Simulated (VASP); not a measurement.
# LuTl (Fm-3m) in VASP: notebook

The runs below take LuTl through single point, relaxation of cell and atoms, with PBE.

Program: VASP 6.6.1. These are calculated values, not measurements. Logs are shortened: lines on timing, memory, paths and dates and some standing lists are left out, and cuts for length are marked.

### 1 The cell of the first run

It takes space group Fm-3m (No. 225, cubic). Conventional cell: a = 6.179 Å, b = 6.179 Å, c = 6.179 Å, α = 90.00°, β = 90.00°, γ = 90.00°. Within 4.1 Å of Lu (site symmetry m-3m) lie 6 Tl at 3.09 Å. Tl (site symmetry m-3m) has 6 Lu at 3.09 Å within 4.1 Å.

The cell was built from a structure type or drawn by symmetry, and may not be a known phase.

### 2 Single point, PBE

The input, INCAR:

```
PREC = Accurate
ENCUT = 520
EDIFF = 1E-6
ISMEAR = 0
SIGMA = 0.1
LREAL = F
LASPH = T
NELM = 100
ALGO = Normal
ISIF = 2
LWAVE = F
LCHARG = F
GGA = PE
NBANDS = 26
```

The input, KPOINTS:

```
regular mesh
0
Gamma
  16 16 16
```

The input, POSCAR:

```
LuTl
1.0
    0.0000000000      3.0897458229      3.0897458229
    3.0897458229      0.0000000000      3.0897458229
    3.0897458229      3.0897458229      0.0000000000
Lu Tl
1 1
Direct
    0.0000000000      0.0000000000      0.0000000000
    0.5000000000      0.5000000000      0.5000000000
```

Potentials or basis: VASP PAW PBE potentials, release 64 (Lu, Tl_d).

Started as:

```sh
$ cat potpaw_PBE.64/Lu/POTCAR potpaw_PBE.64/Tl_d/POTCAR > POTCAR
$ mpirun -np 1 vasp_std > vasp.out
```

OUTCAR:

```text
PREC = Accurate
   ENCUT = 520
   EDIFF = 1E-6
   ISMEAR = 0
   LREAL = F
   LASPH = T
   NELM = 100
   ISIF = 2
   GGA = PE

 ion  position               nearest neighbor table
   1  0.000  0.000  0.000-   2 3.09   2 3.09   2 3.09   2 3.09   2 3.09   2 3.09
   2  0.500  0.500  0.500-   1 3.09   1 3.09   1 3.09   1 3.09   1 3.09   1 3.09

  LATTYP: Found a face centered cubic cell.
 ALAT       =     6.1794916458

  Lattice vectors:

 A1 = (   0.0000000000,   3.0897458229,   3.0897458229)
 A2 = (   3.0897458229,   0.0000000000,   3.0897458229)
 A3 = (   3.0897458229,   3.0897458229,   0.0000000000)

Analysis of symmetry for initial positions (statically):
=====================================================================
 Subroutine PRICEL returns:
 Original cell was already a primitive cell.

 Routine SETGRP: Setting up the symmetry group for a
 face centered cubic supercell.

 Subroutine GETGRP returns: Found 48 space group operations
 (whereof 48 operations were pure point group operations)
 out of a pool of 48 trial point group operations.

The static configuration has the point symmetry O_h .

Analysis of symmetry for dynamics (positions and initial velocities):
=====================================================================
 Subroutine PRICEL returns:
 Original cell was already a primitive cell.

 Routine SETGRP: Setting up the symmetry group for a
 face centered cubic supercell.

 Subroutine GETGRP returns: Found 48 space group operations
 (whereof 48 operations were pure point group operations)
 out of a pool of 48 trial point group operations.

The dynamic configuration has the point symmetry O_h .

 Subroutine INISYM returns: Found 48 space group operations
 (whereof 48 operations are pure point group operations),
 and found     1 'primitive' translations

----------------------------------------------------------------------------------------

                                     Primitive cell

  volume of cell :      58.9927

  direct lattice vectors                    reciprocal lattice vectors
     0.000000000  3.089745823  3.089745823    -0.161825609  0.161825609  0.161825609
     3.089745823  0.000000000  3.089745823     0.161825609 -0.161825609  0.161825609
     3.089745823  3.089745823  0.000000000     0.161825609  0.161825609 -0.161825609

  length of vectors
     4.369560447  4.369560447  4.369560447     0.280290177  0.280290177  0.280290177
[... 76 lines left out ...]
   LNONCOLLINEAR =      F non collinear calculations
   LSORBIT =      F    spin-orbit coupling
   LASPH  =      T    aspherical Exc in radial PAW
   ENCUT  =  520.0 eV  38.22 Ry    6.18 a.u.   8.12  8.12  8.12*2*pi/ulx,y,z
   NELM   =    100;   NELMIN=  2; NELMDL= -5     # of ELM steps
   EDIFF  = 0.1E-05   stopping-criterion for ELM
   LREAL  =      F    real-space projection
   EDIFFG = 0.1E-04   stopping-criterion for IOM
   NSW    =      0    number of steps for IOM
   IBRION =     -1    ionic relax: 0-MD 1-quasi-New 2-CG
   NFREE  =      0    steps in history (QN), initial steepest desc. (CG)
   ISIF   =      2    stress and relaxation
   ISYM   =      2    0-nonsym 1-usesym 2-fastsym
   POTIM  = 0.5000    time-step for ionic-motion
   TEBEG  =    0.0;   TEEND  =   0.0 temperature during run
   PSTRESS=    0.0 pullay stress
   NELECT =      38.0000    total number of electrons
   NUPDOWN=      -1.0000    fix difference up-down
   EMIN   =  10.00;   EMAX   =-10.00  energy-range for DOS
   EFERMI =   0.00;   METHOD = LEGACY
   ISMEAR =     0;   SIGMA  =   0.10  broadening in eV -4-tet -1-fermi 0-gaus
   EFERMI_NEDOS =   21; number of points for ismear=-14 and -15
   IALGO  =     38    algorithm
   IMIX   =      4    mixing-type and parameters
     AMIX     =   0.40;   BMIX     =  1.00
     AMIX_MAG =   1.60;   BMIX_MAG =  1.00
  volume/ion in A,a.u.               =      29.50       199.05
  Fermi-wavevector in a.u.,A,eV,Ry     =   1.413850  2.671789 27.197655  1.998971
  Thomas-Fermi vector in A             =   2.535453
   LORBIT       =      0    0 simple, 1 ext, 2 COOP (PROOUT), +10 PAW based schemes
   GGA     = PE    functional components
   LHFCALC =     F    Hartree Fock is set to
   AEXX    =    0.0000 exact exchange contribution
   IVDW    =     0    specifies the selected vdW correction
   LEPSILON=     F    determine dielectric tensor
   LRPA    =     F    only Hartree local field effects (RPA)
 non-spin polarized calculation
 Gauss-broadening in eV      SIGMA  =   0.10
  energy-cutoff  :      520.00
  volume of cell :       58.99
 maximum number of plane-waves:      1639
   NGX = 17   NGY = 17   NGZ = 17

 number of electron      37.9999990 magnetization

 Free energy of the ion-electron system (eV)
  ---------------------------------------------------
  ext. energy  EPLUGINS =         0.00000000
  ---------------------------------------------------
  free energy    TOTEN  =        -6.63059937 eV

  energy without entropy =       -6.61297741  energy(sigma->0) =       -6.62178839

 E-fermi :   4.1500     XC(G=0): -10.2856

 val. band max:        4.1492174431   @ k =   0.3750   0.0625   0.0000
 cond. band min:       4.1508966481   @ k =  -0.1250   0.1250   0.0000
 fundamental gap:      0.0016792050
 Fermi energy:         4.1500083188

 k-point     1 :       0.0000    0.0000    0.0000
  band No.  band energies     occupation
      1     -52.6624      2.00000
      2     -23.2941      2.00000
      3     -23.2941      2.00000
      4     -23.2941      2.00000
      5      -7.3997      2.00000
      6      -7.3997      2.00000
[... 685 lines left out ...]
     25       9.1596      0.00000
     26      10.8787      0.00000

 [... further k-points ...]

------------------------ aborting loop because EDIFF is reached ----------------------------------------

  FORCE on cell =-STRESS in cart. coord.  units (eV):
  Direction    XX          YY          ZZ          XY          YZ          ZX
  --------------------------------------------------------------------------------------
  -------------------------------------------------------------------------------------
  Total       -0.0254641     -0.0254641     -0.0254641     -0.0000000      0.0000000      0.0000000
  in kB       -0.6915783     -0.6915783     -0.6915783     -0.0000000      0.0000000      0.0000000
  external PRESSURE =      -0.6915783 kB  Pullay stress =       0.0000000 kB

 VOLUME and BASIS-vectors are now :
 -----------------------------------------------------------------------------
  energy-cutoff  :      520.00
  volume of cell :       58.99
      direct lattice vectors                 reciprocal lattice vectors
     0.000000000  3.089745823  3.089745823    -0.161825609  0.161825609  0.161825609
     3.089745823  0.000000000  3.089745823     0.161825609 -0.161825609  0.161825609
     3.089745823  3.089745823  0.000000000     0.161825609  0.161825609 -0.161825609

 POSITION                                       TOTAL-FORCE (eV/Angst)
 -----------------------------------------------------------------------------------
      0.00000      0.00000      0.00000        -0.000000      0.000000     -0.000000
      3.08975      3.08975      3.08975         0.000000     -0.000000      0.000000
 -----------------------------------------------------------------------------------
    total drift:                                0.000000     -0.000000     -0.000000

  FREE ENERGIE OF THE ION-ELECTRON SYSTEM (eV)
  ---------------------------------------------------
  free  energy   TOTEN  =        -6.6305993693 eV

  energy  without entropy=       -6.6129774100  energy(sigma->0) =       -6.62178839
```

OSZICAR:

```text
N       E                     dE             d eps       ncg     rms          rms(c)
DAV:   1     0.217967015883E+03    0.21797E+03   -0.17051E+04 10186   0.460E+03
DAV:   2     0.992944407359E+01   -0.20804E+03   -0.20179E+03  8374   0.511E+02
DAV:   3    -0.620207473008E+01   -0.16132E+02   -0.15894E+02  8496   0.101E+02
DAV:   4    -0.679519853227E+01   -0.59312E+00   -0.58938E+00 10906   0.157E+01
DAV:   5    -0.680840803967E+01   -0.13210E-01   -0.13201E-01  9186   0.228E+00    0.496E+00
DAV:   6    -0.667163738362E+01    0.13677E+00   -0.28129E-01  9656   0.629E+00    0.272E+00
DAV:   7    -0.663142080845E+01    0.40217E-01   -0.14385E-01 11294   0.289E+00    0.700E-01
DAV:   8    -0.663020752461E+01    0.12133E-02   -0.12263E-02 11522   0.117E+00    0.179E-01
DAV:   9    -0.663051642498E+01   -0.30890E-03   -0.61306E-04 11882   0.173E-01    0.765E-02
DAV:  10    -0.663059863973E+01   -0.82215E-04   -0.17779E-04 11580   0.124E-01    0.157E-02
DAV:  11    -0.663059936933E+01   -0.72960E-06   -0.89073E-06  9248   0.258E-02
   1 F= -.66305994E+01 E0= -.66217884E+01  d E =-.176220E-01
```

It took 2.3 min on 1 thread of Intel Xeon Platinum 8259CL at 2.50GHz (Skylake/Cascade Lake), shared host; peak memory 0.36 GiB.

Results:

```yaml
Free_energy: -6.6306 eV
Pressure: -0.1 GPa
Band_gap_on_the_k_mesh: zero (bands 19 and 20 overlap by 3.00 eV)
```

Caveat: spin-orbit coupling is left out, which moves the levels of the heavy elements.

### 3 Relaxation of cell and atoms, PBE

This run uses another cell than the first one, of 29.73 Å³/atom.

The input, INCAR:

```
SYSTEM = LuTl
PREC = Accurate
ENCUT = 600
EDIFF = 1E-6
ISMEAR = 0
SIGMA = 0.1
LREAL = .FALSE.
LASPH = .TRUE.
NELM = 100
ALGO = Normal
ISIF = 3
LWAVE = .FALSE.
LCHARG = .FALSE.
GGA = PE
IBRION = 2
NSW = 100
EDIFFG = -0.01
```

The input, KPOINTS:

```
Automatic mesh
0
G
  16 16 16
  0 0 0
```

The input, POSCAR:

```
LuTl
1.0
    0.0000000000      3.0977924898      3.0977924898
    3.0977924898      0.0000000000      3.0977924898
    3.0977924898      3.0977924898      0.0000000000
Lu Tl
1 1
Direct
    0.0000000000      0.0000000000      0.0000000000
    0.5000000000      0.5000000000      0.5000000000
```

Potentials or basis: VASP PAW PBE potentials, release 64 (Lu, Tl_d).

Started as:

```sh
$ cat potpaw_PBE.64/Lu/POTCAR potpaw_PBE.64/Tl_d/POTCAR > POTCAR
$ mpirun -np 1 vasp_std > vasp.out
```

OUTCAR:

```text
SYSTEM = LuTl
   PREC = Accurate
   ENCUT = 600
   EDIFF = 1E-6
   ISMEAR = 0
   LREAL = .FALSE.
   LASPH = .TRUE.
   NELM = 100
   ISIF = 3
   GGA = PE
   IBRION = 2
   NSW = 100
   EDIFFG = -0.01

 ion  position               nearest neighbor table
   1  0.000  0.000  0.000-   2 3.10   2 3.10   2 3.10   2 3.10   2 3.10   2 3.10
   2  0.500  0.500  0.500-   1 3.10   1 3.10   1 3.10   1 3.10   1 3.10   1 3.10

  LATTYP: Found a face centered cubic cell.
 ALAT       =     6.1955849796

  Lattice vectors:

 A1 = (   0.0000000000,   3.0977924898,   3.0977924898)
 A2 = (   3.0977924898,   0.0000000000,   3.0977924898)
 A3 = (   3.0977924898,   3.0977924898,   0.0000000000)

Analysis of symmetry for initial positions (statically):
[... 251 lines left out ...]
  ---------------------------------------------------
  free energy    TOTEN  =        -6.63088991 eV

  energy without entropy =       -6.61324100  energy(sigma->0) =       -6.62206546

 E-fermi :   4.1320     XC(G=0): -10.2722

 val. band max:        4.1317396944   @ k =   0.3750   0.0625   0.0000
 cond. band min:       4.1329865990   @ k =  -0.2500   0.3125   0.0625
 fundamental gap:      0.0012469046
 Fermi energy:         4.1319585765

 k-point     1 :       0.0000    0.0000    0.0000
  band No.  band energies     occupation
      1     -52.6887      2.00000
      2     -23.3200      2.00000
      3     -23.3200      2.00000
      4     -23.3200      2.00000
      5      -7.4131      2.00000
      6      -7.4131      2.00000
[... 613 lines left out ...]
     22       6.6997      0.00000
     23       7.7335      0.00000

 [... further k-points ...]

------------------------ aborting loop because EDIFF is reached ----------------------------------------

  FORCE on cell =-STRESS in cart. coord.  units (eV):
  Direction    XX          YY          ZZ          XY          YZ          ZX
  --------------------------------------------------------------------------------------
  -------------------------------------------------------------------------------------
  Total       -0.0094477     -0.0094477     -0.0094477     -0.0000000     -0.0000000      0.0000000
  in kB       -0.2558822     -0.2558822     -0.2558822     -0.0000000     -0.0000000      0.0000000
  external PRESSURE =      -0.2558822 kB  Pullay stress =       0.0000000 kB
[... 17 lines left out ...]
  FREE ENERGIE OF THE ION-ELECTRON SYSTEM (eV)
  ---------------------------------------------------
  free  energy   TOTEN  =        -6.6308899073 eV

  energy  without entropy=       -6.6132410032  energy(sigma->0) =       -6.62206546

 reached required accuracy - stopping structural energy minimisation
```

OSZICAR:

```text
N       E                     dE             d eps       ncg     rms          rms(c)
DAV:   1     0.241672611238E+03    0.24167E+03   -0.18809E+04  8901   0.568E+03
DAV:   2     0.959549140598E+01   -0.23208E+03   -0.22770E+03  7396   0.575E+02
[... 21 lines left out ...]
DAV:   1    -0.664849534676E+01   -0.17693E-01   -0.21251E-01  9718   0.469E+00    0.984E-01
DAV:   2    -0.663199551385E+01    0.16500E-01   -0.45800E-02  9446   0.319E+00    0.360E-01
DAV:   3    -0.662995474213E+01    0.20408E-02   -0.17718E-02 12179   0.758E-01    0.145E-01
DAV:   4    -0.663035908833E+01   -0.40435E-03   -0.86408E-04 10303   0.368E-01    0.853E-02
DAV:   5    -0.663088268899E+01   -0.52360E-03   -0.13714E-03 13041   0.208E-01    0.475E-02
DAV:   6    -0.663089030868E+01   -0.76197E-05   -0.51421E-05  8978   0.724E-02    0.137E-02
DAV:   7    -0.663088990729E+01    0.40139E-06   -0.50396E-06  8340   0.216E-02
   3 F= -.66308899E+01 E0= -.66220655E+01  d E =-.287885E-03
```

It took 8.7 min on 1 thread of Intel Xeon Platinum 8259CL at 2.50GHz (Skylake/Cascade Lake), shared host; peak memory 0.43 GiB.

Results:

```yaml
Free_energy: -6.6309 eV
Relaxed_volume: 29.58 Å³/atom
Relaxed_cell: a = 4.374 Å, b = 4.374 Å, c = 4.374 Å, α = 60.00°, β = 60.00°, γ = 60.00°
Space_group_after_relaxing_to_0.1_Å: Fm-3m (No. 225)
Energy_gained_by_relaxing: 0.1 meV/atom
Ionic_steps: 3
Pressure_after_relaxing: 0.0 GPa
Band_gap_on_the_k_mesh: zero (bands 19 and 20 overlap by 3.00 eV)
```

Step by step:
| step | energy change (eV) | largest force (eV/Å) | pressure (GPa) | volume (Å³) |
| --- | --- | --- | --- | --- |
| 1 | 0.0000 | 0.0000 | -0.33 | 59.45 |
| 2 | -0.0002 | 0.0000 | 0.06 | 58.93 |
| 3 | -0.0003 | 0.0000 | -0.03 | 59.16 |

Final structure:
```
Lu Tl
1.0
     0.00000    3.09259    3.09259
     3.09259    0.00000    3.09259
     3.09259    3.09259    0.00000
Lu Tl
1 1
Direct
  0.00000 0.00000 0.00000
  0.50000 0.50000 0.50000
```

Levels at points of the mesh, in eV from the Fermi level:
```csv
k point,band 17,band 18,band 19,band 20,band 21,band 22
"(0.00, 0.00, 0.00)",-5.47,1.86,1.86,1.86,2.91,2.91
"(0.50, 0.00, 0.00)",-5.38,-3.63,-0.21,-0.21,3.06,3.19
"(0.50, 0.50, 0.00)",-5.47,-1.84,0.44,1.21,1.21,2.71
```

Caveat: spin-orbit coupling is left out, which moves the levels of the heavy elements.

### 4 Single point, PBE

This run uses another cell than the first one, of 29.73 Å³/atom.

The input, INCAR:

```
ALGO     = Normal         # electronic algorithm
EDIFF    = 1E-6           # SCF threshold, eV
ENCUT    = 520            # plane-wave cutoff, eV
GGA      = PE             # functional
ISIF     = 2              # what is computed and relaxed
ISMEAR   = 0              # smearing method
LASPH    = T              # aspherical terms in the spheres
LCHARG   = F              # write CHGCAR
LREAL    = F              # projectors in reciprocal space
LWAVE    = F              # write WAVECAR
NBANDS   = 26             # bands
NELM     = 100            # most SCF steps
PREC     = Accurate       # precision mode
SIGMA    = 0.1            # smearing width, eV
```

The input, KPOINTS:

```
k-points
0
Gamma
  6 6 6
```

POSCAR is that of step 3.

Started as:

```sh
$ cat potpaw_PBE.64/Lu/POTCAR potpaw_PBE.64/Tl_d/POTCAR > POTCAR
$ mpirun -np 1 vasp_std > vasp.out
```

It took 34 s on 1 thread of Intel Xeon Platinum 8259CL at 2.50GHz (Skylake/Cascade Lake), shared host; peak memory 0.22 GiB.

The run converged. Its results:

```
Free energy            : -6.6508 eV
Pressure               : -0.5 GPa
Band gap on the k mesh : zero (bands 19 and 20 overlap by 2.57 eV)
```

Levels at points of the mesh, in eV from the Fermi level:
```csv
k point,band 15,band 16,band 17,band 18,band 19,band 20,band 21,band 22
"(0.00, 0.00, 0.00)",-5.52,-5.52,-5.52,1.82,1.82,1.82,2.85,2.85
"(0.50, 0.00, 0.00)",-5.52,-5.52,-5.44,-3.66,-0.25,-0.25,3.00,3.14
"(0.50, 0.50, 0.00)",-5.53,-5.53,-5.53,-1.88,0.40,1.16,1.16,2.63
```

Caveat: spin-orbit coupling is left out, which moves the levels of the heavy elements.

### 5 Relaxation of cell and atoms, PBE

This run uses another cell than the first one, of 26.99 Å³/atom.

The input, INCAR:

```
ALGO = Normal ; EDIFF = 1E-6
EDIFFG = -0.04 ; ENCUT = 600
GGA = PE ; IBRION = 2
ISIF = 3 ; ISMEAR = 0
LASPH = T ; LCHARG = F
LREAL = F ; LWAVE = F
NELM = 100 ; NSW = 90
PREC = Accurate ; SIGMA = 0.1
```

KPOINTS is that of step 4.

The input, POSCAR:

```
LuTl
1.0
    0.0000000000      2.9997581200      2.9997581200
    2.9997581200      0.0000000000      2.9997581200
    2.9997581200      2.9997581200      0.0000000000
Lu Tl
1 1
Direct
    0.0000000000      0.0000000000      0.0000000000
    0.5000000000      0.5000000000      0.5000000000
```

Started as:

```sh
$ cat potpaw_PBE.64/Lu/POTCAR potpaw_PBE.64/Tl_d/POTCAR > POTCAR
$ mpirun -np 1 vasp_std > vasp.out
```

Wall time 2.4 min (1 thread of Intel Xeon Platinum 8259CL at 2.50GHz (Skylake/Cascade Lake), shared host); peak memory 0.22 GiB.

The run converged. Its results:

```yaml
Free_energy: -6.6503 eV
Relaxed_volume: 29.53 Å³/atom
Relaxed_cell: a = 4.371 Å, b = 4.371 Å, c = 4.371 Å, α = 60.00°, β = 60.00°, γ = 60.00°
Space_group_after_relaxing_to_0.1_Å: Fm-3m (No. 225)
Energy_gained_by_relaxing: 39.1 meV/atom
Ionic_steps: 3
Pressure_after_relaxing: 0.0 GPa
Band_gap_on_the_k_mesh: zero (bands 19 and 20 overlap by 2.58 eV)
```

Step by step:
```tsv
step	energy change (eV)	largest force (eV/Å)	pressure (GPa)	volume (Å³)
1	0.0000	0.0000	5.28	53.99
2	-0.0667	0.0000	-1.69	61.24
3	-0.0781	0.0000	-0.02	59.07
```

Final structure:
```xyz
2
Lattice="0.0000 3.0910 3.0910 3.0910 0.0000 3.0910 3.0910 3.0910 0.0000" Properties=species:S:1:pos:R:3 pbc="T T T"
Lu    0.0000    0.0000    0.0000
Tl    3.0910    3.0910    3.0910
```

Levels at points of the mesh, in eV from the Fermi level:
| k point | band 14 | band 15 | band 16 | band 17 | band 18 | band 19 | band 20 | band 21 | band 22 | band 23 |
| --- | --- | --- | --- | --- | --- | --- | --- | --- | --- | --- |
| (0.00, 0.00, 0.00) | -5.53 | -5.50 | -5.50 | -5.50 | 1.82 | 1.82 | 1.82 | 2.87 | 2.87 | 3.83 |
| (0.50, 0.00, 0.00) | -5.50 | -5.50 | -5.50 | -5.42 | -3.67 | -0.25 | -0.25 | 3.02 | 3.16 | 3.16 |
| (0.50, 0.50, 0.00) | -5.51 | -5.51 | -5.51 | -5.51 | -1.89 | 0.40 | 1.17 | 1.17 | 2.67 | 3.57 |

Caveat: spin-orbit coupling is left out, which moves the levels of the heavy elements.

### 6 Summary

| task | cell | k mesh | cutoff (eV) | gap on the mesh (eV) | pressure (GPa) | relaxed volume (Å³/atom) |
| --- | --- | --- | --- | --- | --- | --- |
| single point | a = 4.370 Å, angles 60.0°, 2 atoms | 16 × 16 × 16 | 520 | none | -0.1 | - |
| relaxation of cell and atoms | relaxed from a = 4.381 Å, angles 60.0°, 2 atoms | 16 × 16 × 16 | 600 | none | 0.0 | 29.58 |
| single point | a = 4.381 Å, angles 60.0°, 2 atoms | 6 × 6 × 6 | 520 | none | -0.5 | - |
| relaxation of cell and atoms | relaxed from a = 4.242 Å, angles 60.0°, 2 atoms | 6 × 6 × 6 | 600 | none | 0.0 | 29.53 |

Alike in all rows: level PBE; potentials or basis VASP PAW PBE potentials, release 64 (Lu, Tl_d); no spin polarisation; smearing gaussian 0.1 eV.

Caveats: spin-orbit coupling is left out, which moves the levels of the heavy elements.

Total energies depend on the potentials used, so only differences within one code and one set of settings carry meaning.
